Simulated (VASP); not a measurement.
# Sound and unsound inputs on Zr (Zirconium), part 2 of 3

Which changes to a sound input spoil a run on Zr (Zirconium), which are harmless, and which give a warning? All runs use LDA. This is not the structure that Zr takes at ambient conditions. The start is a cell from a database of measured crystal structures.

VASP 6.6.1; LDA; plane waves and PAW (Zr_sv).

Still holding for the runs below: The k-mesh is coarse for a metal.

So far. Step 2 (Reference run): The pressure is -9.97 GPa and the largest force 0.000 eV/Å, so the cell is not at a minimum at these settings. Step 3 (Total energy, forces and stress (LDA), changed input): Against the reference run the energy at zero smearing moves by +0.00 meV an atom and the pressure by -0.02 GPa.

## (5) Self-consistent run (LDA), changed input

A single point gives energy, forces and stress at these settings. Some settings are moved from the usual, to see what they do.

File INCAR:

```
SYSTEM = Zr
PREC = Accurate
ENCUT = 400
EDIFF = 1E-06
NELM = 100
ISMEAR = -1
SIGMA = 0.05
LREAL = .FALSE.
ALGO = Fast
GGA = CA
NBANDS = 18
LASPH = .TRUE.
LORBIT = 11
LWAVE = .FALSE.
LCHARG = .FALSE.
KPAR = 2
ISIF = 2
```

File POSCAR:

```
Zr
1.0
   -1.8100000000      1.8100000000      1.8100000000
    1.8100000000     -1.8100000000      1.8100000000
    1.8100000000      1.8100000000     -1.8100000000
Zr
1
Direct
    0.0000000000      0.0000000000      0.0000000000
```

File KPOINTS:

```
Automatic mesh
0
Gamma
9 9 9
0 0 0
```

The projector-augmented-wave data sets are Zr_sv (LDA family, release 64).

Run with:

```sh
$ mpirun -np 2 vasp_std
```

The program printed:

```text
[... set-up lines as in an earlier step ...]
 entering main loop
       N       E                     dE             d eps       ncg     rms          rms(c)
DAV:   1     0.775127085132E+02    0.77513E+02   -0.56637E+03  1284   0.552E+02
DAV:   2    -0.754053591921E+01   -0.85053E+02   -0.81959E+02  1508   0.187E+02
DAV:   3    -0.950555683519E+01   -0.19650E+01   -0.19462E+01  1704   0.253E+01
DAV:   4    -0.954158897520E+01   -0.36032E-01   -0.36019E-01  1500   0.285E+00
DAV:   5    -0.954266398898E+01   -0.10750E-02   -0.10750E-02  1568   0.369E-01    0.987E+00
RMM:   6    -0.922815641847E+01    0.31451E+00   -0.14495E-01  1360   0.226E+00    0.397E+00
RMM:   7    -0.916883279401E+01    0.59324E-01   -0.89962E-02  1473   0.160E+00    0.561E-01
RMM:   8    -0.917139729234E+01   -0.25645E-02   -0.20714E-02  1698   0.808E-01    0.244E-01
RMM:   9    -0.917206932009E+01   -0.67203E-03   -0.69719E-03  1758   0.403E-01    0.140E-01
RMM:  10    -0.917261137700E+01   -0.54206E-03   -0.23616E-03  1835   0.182E-01    0.329E-01
RMM:  11    -0.917221577332E+01    0.39560E-03   -0.48471E-04  1533   0.177E-01    0.119E-01
RMM:  12    -0.917219586545E+01    0.19908E-04   -0.14484E-04  1710   0.993E-02    0.726E-02
RMM:  13    -0.917219383795E+01    0.20275E-05   -0.19742E-05  1739   0.269E-02    0.590E-02
RMM:  14    -0.917218876175E+01    0.50762E-05   -0.31387E-05  1610   0.454E-02    0.105E-02
RMM:  15    -0.917218945567E+01   -0.69391E-06   -0.62772E-06  1448   0.196E-02
   1 F= -.91721895E+01 E0= -.91633717E+01  d E =-.176356E-01
```

Elapsed: 2.8 s, on 2 MPI ranks of Intel Xeon 6975P-C (Granite Rapids), shared host; peak memory 0.21 GiB.

OUTCAR, selected parts (step 5):

```text
   k-points           NKPTS =     35   k-points in BZ     NKDIM =     35   number of bands    NBANDS=     18

   NELECT =      12.0000    total number of electrons

 E-fermi :   8.2896

 k-point     1 :       0.0000    0.0000    0.0000
  band No.  band energies     occupation
      1     -39.9350      2.00000
      2     -17.6103      2.00000
      3     -17.6103      2.00000
      4     -17.6103      2.00000
      5       2.9961      2.00000
      6       9.3834      0.00000
      7       9.3834      0.00000
      8       9.3834      0.00000
      9      11.8200      0.00000
     10      11.8200      0.00000
    ...

  Total       -1.4720392     -1.4720392     -1.4720392      0.0000000      0.0000000     -0.0000000
  in kB      -99.4338441    -99.4338441    -99.4338441      0.0000000      0.0000000     -0.0000000
  external PRESSURE =     -99.4338441 kB  Pullay stress =       0.0000000 kB

 POSITION                                       TOTAL-FORCE (eV/Angst)
 -----------------------------------------------------------------------------------
      0.00000      0.00000      0.00000        -0.000000      0.000000     -0.000000
 -----------------------------------------------------------------------------------
    total drift:                                0.000000      0.000000      0.000000

  FREE ENERGIE OF THE ION-ELECTRON SYSTEM (eV)
  ---------------------------------------------------
  free  energy   TOTEN  =        -9.1721894557 eV

  energy  without entropy=       -9.1545538470  energy(sigma->0) =       -9.16337165

[... 8 parts as in an earlier step ...]

[... 8 further parts left out ...]
```

ALGO acts on the way to self-consistency or on speed; a fully converged result doesn't depend on them, though slow mixing can meet EDIFF with the stress still off. At this level the cell is under a tension of 9.9 GPa, so at these settings it is away from equilibrium.

Numbers from this step:

- SCF cycles: 15
- bands: 18
- pressure: -9.943 GPa

Against the reference run the energy at zero smearing moves by +0.00 meV an atom and the pressure by +0.02 GPa.

## (6) Relaxing cell and atoms (LDA), changed input

The start need not lie at this functional's minimum. ISIF = 3 frees volume, shape and positions, and EDIFFG sets the threshold on forces and stress at which the search stops. Some settings are moved from the usual, to see what they do.

File INCAR:

```
SYSTEM = Zr
PREC = Accurate
ENCUT = 400
EDIFF = 1E-04
NELM = 100
ISMEAR = -1
SIGMA = 0.05
LREAL = .FALSE.
ALGO = Normal
GGA = CA
NBANDS = 12
LASPH = .TRUE.
LORBIT = 11
LWAVE = .FALSE.
LCHARG = .FALSE.
KPAR = 2
IBRION = 2
NSW = 60
ISIF = 3
EDIFFG = -0.01
KSPACING = 0.5
```

POSCAR is that of step 5.

Run with:

```sh
$ mpirun -np 2 vasp_std
```

The program printed:

```text
[banner, memory and clock lines left out]
running    2 mpi-ranks, on    1 nodes
 distrk:  each k-point on    1 cores,    2 groups
 distr:  one band on    1 cores,    1 groups

 POSCAR found type information on POSCAR Zr
 POSCAR found :  1 types and       1 ions
 LDA part: xc-table for (Slater(with rela. corr.)+CA(PZ))
 , standard interpolation
 INCAR ok, starting setup
 POSCAR ok, starting setup
 FFT: planning ... GRIDC
 FFT: planning ... GRID_SOFT
 FFT: planning ... GRID
 WAVECAR not read
 entering main loop
       N       E                     dE             d eps       ncg     rms          rms(c)
DAV:   1     0.653942818993E+02    0.65394E+02   -0.58414E+03   240   0.828E+02
DAV:   2    -0.773483656376E+01   -0.73129E+02   -0.71542E+02   280   0.237E+02
DAV:   3    -0.956833550675E+01   -0.18335E+01   -0.18144E+01   340   0.314E+01
DAV:   4    -0.959599985121E+01   -0.27664E-01   -0.27660E-01   268   0.410E+00
DAV:   5    -0.959681068326E+01   -0.81083E-03   -0.81082E-03   360   0.492E-01    0.999E+00
DAV:   6    -0.928810312071E+01    0.30871E+00   -0.38220E-01   272   0.547E+00    0.386E+00
DAV:   7    -0.922440294934E+01    0.63700E-01   -0.17740E-01   284   0.350E+00    0.640E-01
DAV:   8    -0.922457157663E+01   -0.16863E-03   -0.98231E-03   308   0.109E+00    0.459E-02
DAV:   9    -0.922458402601E+01   -0.12449E-04   -0.12298E-04   232   0.999E-02
   1 F= -.92245840E+01 E0= -.92178635E+01  d E =-.922458E+01
 curvature:   0.00 expect dE= 0.000E+00 dE for cont linesearch  0.000E+00
 trial: gam= 0.00000 g(F)=  0.264E-62 g(S)=  0.319E+00 ort = 0.000E+00 (trialstep = 0.100E+01)
 search vector abs. value=  0.319E+00
 bond charge predicted
       N       E                     dE             d eps       ncg     rms          rms(c)
DAV:   1    -0.148323425560E+02   -0.56078E+01   -0.15912E+02   284   0.127E+02    0.276E+01
DAV:   2    -0.977325352106E+01    0.50591E+01   -0.81341E+00   256   0.298E+01    0.633E+00
DAV:   3    -0.897474920752E+01    0.79850E+00   -0.45370E+00   332   0.181E+01    0.605E+00
DAV:   4    -0.912265181406E+01   -0.14790E+00   -0.16563E-01   296   0.332E+00    0.153E+00
DAV:   5    -0.918304446835E+01   -0.60393E-01   -0.30457E-01   316   0.331E+00    0.704E-01
DAV:   6    -0.917890609758E+01    0.41384E-02   -0.81729E-03   288   0.962E-01    0.178E-01
DAV:   7    -0.917844466855E+01    0.46143E-03   -0.36120E-03   328   0.386E-01    0.257E-02
DAV:   8    -0.917845381518E+01   -0.91466E-05   -0.32971E-05   184   0.493E-02
   2 F= -.91784538E+01 E0= -.91713827E+01  d E =0.461302E-01
[...]
3 F= -.93013525E+01 E0= -.92946732E+01  d E =-.767684E-01
[...]
4 F= -.93014008E+01 E0= -.92947209E+01  d E =-.768167E-01
[...]
5 F= -.92728764E+01 E0= -.92661401E+01  d E =-.482924E-01
[...]
6 F= -.93014210E+01 E0= -.92947407E+01  d E =-.768370E-01
 curvature:  -0.00 expect dE=-0.280E-07 dE for cont linesearch -0.280E-07
 ZBRENT: accuracy reached
 trial: gam= 0.00000 g(F)=  0.419E-62 g(S)=  0.910E-04 ort =-0.538E-02 (trialstep = 0.894E+00)
 search vector abs. value=  0.910E-04
 bond charge predicted
       N       E                     dE             d eps       ncg     rms          rms(c)
DAV:   1    -0.930258253947E+01   -0.11657E-02   -0.32865E-02   308   0.187E+00    0.361E-01
DAV:   2    -0.930148686046E+01    0.10957E-02   -0.25173E-03   304   0.531E-01    0.840E-02
DAV:   3    -0.930134385826E+01    0.14300E-03   -0.98373E-04   344   0.251E-01    0.682E-02
DAV:   4    -0.930137394107E+01   -0.30083E-04   -0.21266E-05   172   0.410E-02
   7 F= -.93013739E+01 E0= -.92946944E+01  d E =0.470701E-04
 trial-energy change:    0.000047  1 .order   -0.000052   -0.000081   -0.000023
 step:   1.2528(harm=  1.2528)  dis= 0.00000  next Energy=    -9.301478 (dE=-0.570E-04)
 reached required accuracy - stopping structural energy minimisation
```

Run time: 3.2 s. Hardware: 2 MPI ranks; peak memory 0.22 GiB.

From OUTCAR (step 6):

```text
   k-points           NKPTS =     10   k-points in BZ     NKDIM =     10   number of bands    NBANDS=     12

   NELECT =      12.0000    total number of electrons

 E-fermi :   9.3781

 k-point     1 :       0.0000    0.0000    0.0000
  band No.  band energies     occupation
      1     -38.6847      2.00000
      2     -16.1933      2.00000
      3     -16.1933      2.00000
      4     -16.1933      2.00000
      5       3.9670      2.00000
      6      10.5256      0.00000
      7      10.5256      0.00000
      8      10.5256      0.00000
      9      13.2456      0.00000
     10      13.2456      0.00000
    ...

  Total        0.0071755      0.0071755      0.0071755     -0.0000000     -0.0000000     -0.0000000
  in kB        0.5354796      0.5354796      0.5354796     -0.0000000     -0.0000000     -0.0000000
  external PRESSURE =       0.5354796 kB  Pullay stress =       0.0000000 kB

 POSITION                                       TOTAL-FORCE (eV/Angst)
 -----------------------------------------------------------------------------------
      1.75087      1.75087      1.75087         0.000000     -0.000000      0.000000
 -----------------------------------------------------------------------------------
    total drift:                                0.000000     -0.000000      0.000000

  FREE ENERGIE OF THE ION-ELECTRON SYSTEM (eV)
  ---------------------------------------------------
  free  energy   TOTEN  =        -9.3013739411 eV

  energy  without entropy=       -9.2880149436  energy(sigma->0) =       -9.29469444

 reached required accuracy - stopping structural energy minimisation

[... 5 parts as in an earlier step ...]

[... 11 further parts left out ...]
```

CONTCAR:

```
Zr
   1.00000000000000
    -1.7508673642108548    1.7508673642108548    1.7508673642108548
     1.7508673642108548   -1.7508673642108548    1.7508673642108548
     1.7508673642108548    1.7508673642108548   -1.7508673642108548
  Zr
     1
Direct
     1.0000000000000000    1.0000000000000000    1.0000000000000000
```

The run converged; its settings lie outside those of the reference runs, so its numbers are set aside.

Settings moved from the usual: EDIFF = 0.0001 and KSPACING = 0.5.

The mesh holds 10 irreducible points against 35.

## (7) Relaxing cell and atoms (LDA), changed input, try 2

This run is made with a changed input; what comes of it follows.

INCAR: that of step 6 with these lines changed.

```diff
@@ -3,4 +3,4 @@
 ENCUT = 400
-EDIFF = 1E-04
-NELM = 100
+EDIFF = 1E-06
+NELM = 74
 ISMEAR = -1
@@ -17,5 +17,5 @@
 IBRION = 2
-NSW = 60
+NSW = 30
 ISIF = 3
 EDIFFG = -0.01
-KSPACING = 0.5
+ICHARG = 12
```

POSCAR is that of step 6.

KPOINTS is that of step 5.

Run with:

```sh
$ mpirun -np 2 vasp_std
```

The program printed:

```text
[... set-up lines as in an earlier step ...]
 entering main loop
       N       E                     dE             d eps       ncg     rms          rms(c)
[... 7 cycles as in an earlier step ...]
   1 F= -.95426971E+01 E0= -.95318822E+01  d E =-.954270E+01
 curvature:   0.00 expect dE= 0.000E+00 dE for cont linesearch  0.000E+00
 trial: gam= 0.00000 g(F)=  0.264E-63 g(S)=  0.189E+02 ort = 0.000E+00 (trialstep = 0.100E+01)
 search vector abs. value=  0.189E+02
 bond charge predicted
 charge from overlapping atoms
       N       E                     dE             d eps       ncg     rms          rms(c)
DAV:   1     0.231504908747E+03    0.24105E+03   -0.87672E+03  1200   0.112E+03
DAV:   2     0.202573929908E+03   -0.28931E+02   -0.28515E+02   912   0.200E+02
DAV:   3     0.202415871653E+03   -0.15806E+00   -0.15803E+00   900   0.129E+01
DAV:   4     0.202406085490E+03   -0.97862E-02   -0.34060E-03   900   0.171E-01
DAV:   5     0.202406082015E+03   -0.34756E-05   -0.34773E-05   648   0.475E-03
DAV:   6     0.202406082010E+03   -0.41400E-08   -0.41774E-09   584   0.315E-04
 -----------------------------------------------------------------------------
|                                                                             |
|           W    W    AA    RRRRR   N    N  II  N    N   GGGG   !!!           |
|           W    W   A  A   R    R  NN   N  II  NN   N  G    G  !!!           |
|           W    W  A    A  R    R  N N  N  II  N N  N  G       !!!           |
|           W WW W  AAAAAA  RRRRR   N  N N  II  N  N N  G  GGG   !            |
|           WW  WW  A    A  R   R   N   NN  II  N   NN  G    G                |
|           W    W  A    A  R    R  N    N  II  N    N   GGGG   !!!           |
|                                                                             |
|     Your highest band is occupied at some k-points! Unless you are          |
|     performing a calculation for an insulator or semiconductor, without     |
|     unoccupied bands, you have included TOO FEW BANDS!! Please increase     |
|     the parameter NBANDS in file INCAR to ensure that the highest band      |
|     is unoccupied at all k-points. It is always recommended to include      |
|     a few unoccupied bands to accelerate the convergence of                 |
|     molecular-dynamics runs (even for insulators or semiconductors),        |
|     since the presence of unoccupied bands improves wavefunction            |
|     prediction and helps to suppress 'band-crossings'.                      |
|                                                                             |
 -----------------------------------------------------------------------------

   2 F= 0.20240608E+03 E0= 0.20240821E+03  d E =0.211949E+03
[... from here on, the cycles between the ionic steps are left out ...]
   3 F= -.95674103E+01 E0= -.95599073E+01  d E =-.247131E-01
   4 F= -.95399566E+01 E0= -.95339390E+01  d E =0.274056E-02
   5 F= -.70456965E+01 E0= -.70430698E+01  d E =0.249700E+01
   6 F= -.79437810E+01 E0= -.79399927E+01  d E =0.159892E+01
   7 F= -.77337836E+01 E0= -.77303879E+01  d E =0.180891E+01
   8 F= -.76278635E+01 E0= -.76247565E+01  d E =0.191483E+01
   9 F= -.78780385E+01 E0= -.78743144E+01  d E =-.250175E+00
 trial-energy change:   -0.250175  1 .order    0.004344   -0.007404    0.016092
 step:   0.2722(harm=  0.2722)  dis= 0.00000  next Energy=    -7.629030 (dE=-0.117E-02)
 bond charge predicted
 charge from overlapping atoms
       N       E                     dE             d eps       ncg     rms          rms(c)
DAV:   1    -0.770864128770E+01    0.16940E+00   -0.52091E-01   952   0.824E+00
DAV:   2    -0.770940834934E+01   -0.76706E-03   -0.76706E-03   960   0.869E-01
DAV:   3    -0.770941693814E+01   -0.85888E-05   -0.85894E-05  1080   0.652E-02
DAV:   4    -0.770941710820E+01   -0.17006E-06   -0.17009E-06   760   0.696E-03
  10 F= -.77094171E+01 E0= -.77060893E+01  d E =-.815536E-01
 curvature:  -0.14 expect dE=-0.166E-05 dE for cont linesearch -0.166E-05
 trial: gam= 0.00000 g(F)=  0.159E-64 g(S)=  0.122E-04 ort =-0.324E-03 (trialstep = 0.745E+00)
 search vector abs. value=  0.122E-04
 reached required accuracy - stopping structural energy minimisation
```

Wall time 6.2 s (2 MPI ranks); peak memory 0.28 GiB.

From OUTCAR (step 7):

```text
   NELECT =      12.0000    total number of electrons

 E-fermi :  16.5693

 k-point     1 :       0.0000    0.0000    0.0000
  band No.  band energies     occupation
      1     -31.1936      2.00000
      2      -6.8131      2.00000
      3      -6.8131      2.00000
      4      -6.8131      2.00000
      5      11.9589      2.00000
      6      17.6659      0.00000
      7      17.6659      0.00000
      8      17.6659      0.00000
      9      21.9456      0.00000
     10      21.9456      0.00000
    ...

  Total       -0.0091877     -0.0091877     -0.0091877      0.0000000      0.0000000     -0.0000000
  in kB       -1.0962345     -1.0962345     -1.0962345      0.0000000      0.0000000     -0.0000000
  external PRESSURE =      -1.0962345 kB  Pullay stress =       0.0000000 kB

 POSITION                                       TOTAL-FORCE (eV/Angst)
 -----------------------------------------------------------------------------------
      0.00000      0.00000     -0.00000        -0.000000      0.000000      0.000000
 -----------------------------------------------------------------------------------
    total drift:                               -0.000000      0.000000     -0.000000

  FREE ENERGIE OF THE ION-ELECTRON SYSTEM (eV)
  ---------------------------------------------------
  free  energy   TOTEN  =        -7.7094171082 eV

  energy  without entropy=       -7.7027614572  energy(sigma->0) =       -7.70608928

[... 8 parts as in an earlier step ...]

[... 10 further parts left out ...]
```

CONTCAR:

```
Zr
   1.00000000000000
    -1.4973310591462639    1.4973310591462639    1.4973310591462639
     1.4973310591462639   -1.4973310591462639    1.4973310591462639
     1.4973310591462639    1.4973310591462639   -1.4973310591462639
  Zr
     1
Direct
     0.0000000000000000    0.0000000000000000    0.0000000000000000
```

The run converged, but on settings that are not sound, so its numbers are not to be trusted.

Settings moved from the usual: NELM = 74, NSW = 30 and ICHARG = 12.

ICHARG = 12 holds the density at that of overlapping atoms, so the orbitals converge and the density never does.

[end of part 2 of 3]

[Lines on the potential files, build, host, timing and source positions are cut from VASP's logs without a mark.]

[Logs are printed without paths, hosts, clocks, repeated set-up lines and the standing remarks that a program may print on its own settings, such as how far it seeks lower states.]

[Hosts, paths, dates, database ids (printed as entryN), source tags and the programs' standing remarks are cut or masked in the printed files.]

[A measured line is paired with the nearest computed mode of its activity, which favours agreement.]

[In band tables of VASP the shares of atoms and orbitals are scaled to a sum of 1 inside the atoms' spheres.]
